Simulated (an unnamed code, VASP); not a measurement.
# Cross-check of CoSn between VASP and the unnamed code, part 2 of 2

Aim: how closely do two programs agree when they are given the same cell, functional and k mesh?

VASP 6.6.1 and the unnamed code.

So far: The starting structure; VASP: single point, PBE.

**3. The unnamed code: single point, PBE**

Level of this step: the unnamed code beside VASP: Kohn-Sham DFT, plane waves, PBE (unnamed code).

The unnamed code runs on its default PAW (the set named soft_2) files.

The same cell, functional, mesh and smearing now go to the unnamed code, which takes its cutoff from its data sets.

The input, input.yaml:

```yaml
crystal:
  lattice:
    - [5.2460399276, 0.0, 0.0]
    - [-2.6230199638, 4.5432038466, 0.0]
    - [0.0, 0.0, 4.1875903]
  atoms:
    - { symbol: Sn, position: [0.0, 0.0, 0.0] }
    - { symbol: Sn, position: [0.3333333333, 0.6666666667, 0.5] }
    - { symbol: Sn, position: [0.6666666667, 0.3333333333, 0.5] }
    - { symbol: Co, position: [0.5, 0.0, 0.0], spin: 2.0 }
    - { symbol: Co, position: [0.5, 0.5, 0.0], spin: 2.0 }
    - { symbol: Co, position: [0.0, 0.5, 0.0], spin: 2.0 }
hamiltonian:
  xc: pbe
  pseudopotentials: { kind: paw }
magnetization:
  spin_polarized: true
kpoints:
  mp_grid: { grid: [6, 6, 7] }
scf:
  occupations: { method: fermi_dirac, width: 0.05 }
  n_extra_bands: 10
output:
  forces: true
  stress: true
  eigenvalues: true
```

Run with:

```console
$ dft run input.yaml --threads 4 --pin off --max-ram 9216MiB --backend cpu --events-out ev --progress --plain --runs-dir out
```

Numbers of over 12 decimals in the logs are rounded to 6 here.

Output:

```text
Warning: the band count 57 (scf.n_extra_bands) hosts the net moment |M| = 6.0000 μB (N_el = 93) but caps the reachable moment at 2·n_bands − N_el = 21.0000 μB, below the 60 bands that the automatic rule leaves for it — a moment growing past the seed, or the majority channel's smearing tail, pins there with fewer empty majority states than that count leaves; raise or omit scf.n_extra_bands unless the cap is intended
scf.n_extra_bands = 10 over 47 filled bands (N_el = 93.0): the run solves 57 bands
Engine: dft, x86_64-unknown-linux-gnu
Pseudopotentials: kind: paw
Pseudopotential: Sn, paw, valence charge 14, recommended cutoff 420 eV (normal), Sn.paw
Pseudopotential: Co, paw, valence charge 17, recommended cutoff 420 eV (normal), Co.paw
Functional definition: PBE
  parameter kappa = 0.804
  parameter beta = 0.066725
  exchange = pbe_x(kappa = kappa, mu = beta*pi^2/3)
  correlation = pbe_c(beta = beta)
Crystal: 6 atoms, lattice volume = 99.806 Å³
Basis set: ecut = 420 eV, 1939 PW (Γ), exchange–correlation on 72×72×60 points (8 copies of the dense FFT grid, shifted against one another)
Bands: 57, of which v1, the nominal top of the filled ones, is band 47 counted from 1 (46 counted from 0)
Symmetry: 24 space group operations
Space group: P6/mmm (ITA 191), of the structure as read, at distance tolerance 4.6e-5 Å
Magnetic group: BNS 191.233 (UNI 1463), of the structure as read, at distance tolerance 4.6e-5 Å
k-points: 28 of 252
Non-local potential: Sn, projectors of the file, l = 0: 2, l = 1: 2, l = 2: 2, l = 3: 2
Non-local potential: Co, projectors of the file, l = 0: 3, l = 1: 2, l = 2: 3, l = 3: 1
PAW form: soft (Blöchl's): semilocal exchange-correlation on the pseudo side does not see the compensation charge
PAW one-centre angular grid: Sn, 590 points (default); XC on 64 Gauss nodes
PAW one-centre angular grid: Co, 590 points (default); XC on 64 Gauss nodes
Initial density: superposition of atomic densities (chi_scale 0.1, normalization cell)
Starting moments: Σ|m| = 6 μB on 3 of 6 sites
Initial wavefunctions: pseudopotential atomic-orbital guess
Functional: x = pbe(κ = 0.804, μ = 0.219515), c = pbe(β = 0.066725)
SCF iter   1: F=—  HF=-33447.451157 eV  |F-HF|=—  |Δ(HF+E_count)|=         —  Δρ=1.28e-1 (↑1.21e-1 ↓1.28e-1)  dr2=4.56e0  dr2_m=1.39e1  M=0.931 μB ∫|m|=1.420 μB  β_m=0.30  ethr=3.10e-3  ⟨swp⟩=6.8  Hψ=12297  notcnv=0  defer=6
Mixer restart at iter 1: flushing history
preconditioner: auto → Kerker (q_TF=auto, 2.696 Å⁻¹)  [metal: Δε(μ)=0.006 eV  Ē_g=14.175 eV  σ=0.050 eV  W_gap=0.03  n_scr=26 (ndim 8)  ℏωp=30.9 eV  f_vac=0.000  D(μ)=6.26/eV (n_scr^D=70)]
spin=Collinear: Kerker preconditioning applied to the charge; magnetization (m = ρ↑ − ρ↓) channel mixes plain (no charge-response kernel on spin).
SCF iter   2: F=—  HF=-33449.274367 eV  |F-HF|=—  |Δ(HF+E_count)|=    1.82e0  Δρ=1.13e-1 (↑9.01e-2 ↓1.13e-1)  dr2=4.78e0  dr2_m=9.09e0  M=0.521 μB ∫|m|=0.948 μB  β_m=0.54  ethr=3.10e-3  ⟨swp⟩=2.0  Hψ=4167  notcnv=0  defer=129
SCF iter   3: F=—  HF=-33452.362406 eV  |F-HF|=—  |Δ(HF+E_count)|=    3.09e0  Δρ=3.37e-2 (↑3.37e-2 ↓2.97e-2)  dr2=2.02e0  dr2_m=7.00e-3  M=0.008 μB ∫|m|=0.086 μB  β_m=0.52  ethr=3.10e-3  ⟨swp⟩=3.4  Hψ=6974  notcnv=0  defer=132
SCF iter   4: F=—  HF=-33451.677177 eV  |F-HF|=—  |Δ(HF+E_count)|=   6.85e-1  Δρ=1.53e-2 (↑1.53e-2 ↓7.41e-3)  dr2=9.16e-1  dr2_m=6.83e-2  M=-0.012 μB ∫|m|=0.020 μB  β_m=0.60  ethr=2.17e-3  ⟨swp⟩=2.2  Hψ=5146  notcnv=0  defer=132
SCF iter   5: F=—  HF=-33451.628396 eV  |F-HF|=—  |Δ(HF+E_count)|=   4.88e-2  Δρ=1.12e-2 (↑1.12e-2 ↓4.94e-3)  dr2=2.41e-1  dr2_m=3.24e-2  M=0.015 μB ∫|m|=0.068 μB  β_m=0.75  ethr=9.85e-4  ⟨swp⟩=2.0  Hψ=3944  notcnv=0  defer=131
SCF iter   6: F=—  HF=-33451.582648 eV  |F-HF|=—  |Δ(HF+E_count)|=   4.57e-2  Δρ=8.61e-3 (↑6.50e-3 ↓8.61e-3)  dr2=1.45e-1  dr2_m=1.22e-3  M=-0.004 μB ∫|m|=0.007 μB  β_m=0.87  ethr=2.59e-4  ⟨swp⟩=2.4  Hψ=4661  notcnv=0  defer=137
SCF iter   7: F=—  HF=-33451.585227 eV  |F-HF|=—  |Δ(HF+E_count)|=   2.58e-3  Δρ=1.47e-3 (↑1.44e-3 ↓1.47e-3)  dr2=5.31e-3  dr2_m=1.47e-3  M=-0.004 μB ∫|m|=0.012 μB  β_m=0.94  ethr=1.56e-4  ⟨swp⟩=2.0  Hψ=4685  notcnv=0  defer=142
SCF iter   8: F=—  HF=-33451.585174 eV  |F-HF|=—  |Δ(HF+E_count)|=   5.34e-5  Δρ=1.84e-3 (↑1.84e-3 ↓1.83e-3)  dr2=1.16e-2  dr2_m=1.84e-6  M=0.000 μB ∫|m|=0.001 μB  β_m=0.94  ethr=5.71e-6  ⟨swp⟩=2.0  Hψ=6320  notcnv=0  defer=138
SCF iter   9: F=—  HF=-33451.584629 eV  |F-HF|=—  |Δ(HF+E_count)|=   5.45e-4  Δρ=6.50e-4 (↑2.41e-4 ↓6.50e-4)  dr2=8.01e-4  dr2_m=5.13e-5  M=-0.001 μB ∫|m|=0.002 μB  β_m=0.89  ethr=5.71e-6  ⟨swp⟩=2.0  Hψ=4651  notcnv=0  defer=138
SCF iter  10: F=—  HF=-33451.584660 eV  |F-HF|=—  |Δ(HF+E_count)|=   3.05e-5  Δρ=1.40e-4 (↑8.51e-5 ↓1.40e-4)  dr2=4.76e-5  dr2_m=9.89e-7  M=-0.000 μB ∫|m|=0.000 μB  β_m=0.95  ethr=8.61e-7  ⟨swp⟩=2.0  Hψ=3931  notcnv=0  defer=138
SCF iter  11: F=—  HF=-33451.584667 eV  |F-HF|=—  |Δ(HF+E_count)|=   6.59e-6  Δρ=3.68e-5 (↑3.68e-5 ↓2.67e-5)  dr2=3.75e-6  dr2_m=2.84e-8  M=-0.000 μB ∫|m|=0.000 μB  β_m=0.96  ethr=5.12e-8  ⟨swp⟩=2.0  Hψ=4774  notcnv=0  defer=138
SCF iter  12: F=—  HF=-33451.584667 eV  |F-HF|=—  |Δ(HF+E_count)|=   2.91e-7  Δρ=1.03e-5 (↑1.03e-5 ↓8.44e-6)  dr2=2.78e-7  dr2_m=1.07e-9  M=-0.000 μB ∫|m|=0.000 μB  β_m=0.96  ethr=4.04e-9  ⟨swp⟩=2.0  Hψ=4050  notcnv=0  defer=138
SCF iter  13: F=—  HF=-33451.584667 eV  |F-HF|=—  |Δ(HF+E_count)|=   3.12e-8  Δρ=5.27e-6 (↑4.98e-6 ↓5.27e-6)  dr2=8.45e-8  dr2_m=2.19e-11  M=-0.000 μB ∫|m|=0.000 μB  β_m=0.98  ethr=2.99e-10  ⟨swp⟩=2.0  Hψ=4222  notcnv=0  defer=138
SCF iter  14: F=-33451.584667 eV  HF=-33451.584667 eV  |F-HF|=1.09e-9  |Δ(HF+E_count)|=   1.80e-9  Δρ=9.16e-7 (↑7.19e-7 ↓9.16e-7)  dr2=2.70e-9  dr2_m=1.65e-11  M=-0.000 μB ∫|m|=0.000 μB  ethr=9.09e-11  ⟨swp⟩=9.2  Hψ=12747  notcnv=0
SCF 1 converged in 14 iterations: F = -33451.584667 eV  dr2 = 2.70e-9
  greatest PAW one-centre occupation: 1.001 electrons in one spin orbital (limit 2), on the Co atom at site 5 (counted from 0), in its partial waves of l = 1
WARN: the starting moments were not kept: the SCF closed with an absolute magnetisation of 3.0e-6 μB, where they sum to 6 μB in size (3 sites). That is at most 0.1 of that sum. Measured as dr2_m measures the in/out step, that magnetisation stands 5.0e-12 eV from none, at or under the dr2_threshold of 1.0e-7 eV: it is no larger than a step whose dr2_m would equal this threshold. The system may hold no moment; this SCF [...]
SCF converged after 14 iterations
Magnetization: -0.0000 μB (46.5000 up, 46.5000 down)
Absolute magnetization: 0.0000 μB (∫|ρ↑−ρ↓|, with the PAW one-centre terms)
Spin contamination: 0.0000 ħ² per cell (⟨S²⟩ above its minimum at these occupations)
Per-site moments (μB) at R_I (Å): [(7.711805372468634e-8, 1.081996), (8.36850926988061e-8, 1.065927), (8.368509274784739e-8, 1.065927), (-7.729905889984956e-7, 1.065927), (-7.729905893673955e-7, 1.065927), (-7.729905895251558e-7, 1.065927)]
Free energy (F): -33451.584667 eV
Harris-Foulkes:  -33451.584667 eV  (|F-HF|=1.09e-9)
Internal energy: -33451.566171 eV  (E = F + TS)
E sigma→0 (E₀):  -33451.575419 eV
Entropy (-TS):   -0.018496 eV (-3.083 meV/atom)
Fermi energy:    15.210679 eV
--- Per-component energies (eV) ---
  E_band       = -947.164055
  E_kinetic    = 1935.528560
  E_local      = -13282.763234  (includes V_loc(G=0)·N_el)
  E_nonlocal   = 1282.182279
  E_hartree    = 6294.411365
  E_xc         = -1625.585337
  E_vxc        = -906.079351  (∫ρ·V_xc dr)
  E_paw        = -16973.903776  (= ΣΔE_a)
  E_vpaw       = -2564.860411  (= ΣTr[D̂ρ^β])
  E_aug_tail   = 0.000217  (compensation charges beyond the density's cutoff)
  E_ewald      = -11081.436245
  E_smearing   = -0.018496  (= −TS)
  E_closure    = 0.000000  (closes the sum)
  Σ components = -33451.584667   (vs F -33451.584667, Δ=0.00e0)
--- Forces (eV/Å), atoms counted from 1 ---
  atom   1  Sn     0.00000000    -0.00000000     0.00000000
  atom   2  Sn     0.00000000    -0.00000000     0.00000000
  atom   3  Sn     0.00000000     0.00000000    -0.00000000
  atom   4  Co    -0.00000000     0.00000000     0.00000000
  atom   5  Co     0.00000000    -0.00000000     0.00000000
  atom   6  Co     0.00000000     0.00000000     0.00000000
  max |Σ_I F_I| component: 4.63e-18 eV/Å
--- Stress (GPa, compression-positive) ---
        3.953143       0.000000      -0.000000
        0.000000       3.953143      -0.000000
       -0.000000      -0.000000       4.162767
  P = ⅓ Tr σ = 4.0230 GPa (40.230 kbar)
--- Band table (eV; the first three rows and the last of 56) ---
  k-point 0 ↑: bands = [... 43 lower, 14.7126, 14.7472, 14.7472, 15.6951, 15.8173, 16.5706, 16.5706, 18.1330, ... 6 higher]
  k-point 1 ↑: bands = [... 43 lower, 14.7144, 14.7292, 14.7292, 15.6953, 15.7988, 16.2904, 16.2904, 18.1625, ... 6 higher]
  k-point 2 ↑: bands = [... 43 lower, 14.6912, 14.7136, 14.7136, 15.4721, 15.4721, 15.5279, 15.6956, 17.2571, ... 6 higher]
  k-point 27 ↓: bands = [... 43 lower, 14.3757, 14.5694, 14.5694, 14.7825, 15.0302, 16.5123, 18.1332, 18.1332, ... 6 higher]
```

Wall time 5 s (4 threads of Intel Xeon 6975P-C (Granite Rapids), shared host); peak memory 0.79 GiB.

The run ends at a pressure of 4.02 GPa.

**4. Comparison**

Known differences besides the potentials themselves: the data sets hold 93 valence electrons in the unnamed code (default PAW (the set named soft_2) files) and 69 in VASP; the cutoff is 420 eV in the unnamed code and 400 eV in VASP; VASP leaves aspherical gradient terms in its spheres out (LASPH is not set), the unnamed code keeps them. Total energies have different zeros and are not compared.

The two programs side by side:

| quantity | unnamed code | VASP | difference |
| --- | --- | --- | --- |
| pressure (GPa) | 4.02 | 3.71 | +0.31 |
| pressure without the unnamed code's Pulay correction (GPa) | 3.91 | 3.71 | +0.20 |

The unnamed code's pressure holds a Pulay correction of 0.11 GPa; VASP's holds none.

**5. What came out**

| Property | Result |
| --- | --- |
| difference in pressure (single point, PBE) | 0.31 GPa |

**Reading.** The difference in pressure is 0.31 GPa (single point, PBE), within the 1 GPa picked in this series as the mark of a large difference. How closely two codes agree says nothing of how well the functional describes the real material.

[Lines on the potential files, build, host, timing and source positions are cut from VASP's logs without a mark.]

[Logs are printed without paths, hosts, clocks, repeated set-up lines and the standing remarks that a program may print on its own settings, such as how far it seeks lower states.]

[Hosts, paths, dates, database ids (printed as entryN), source tags and the programs' standing remarks are cut or masked in the printed files.]
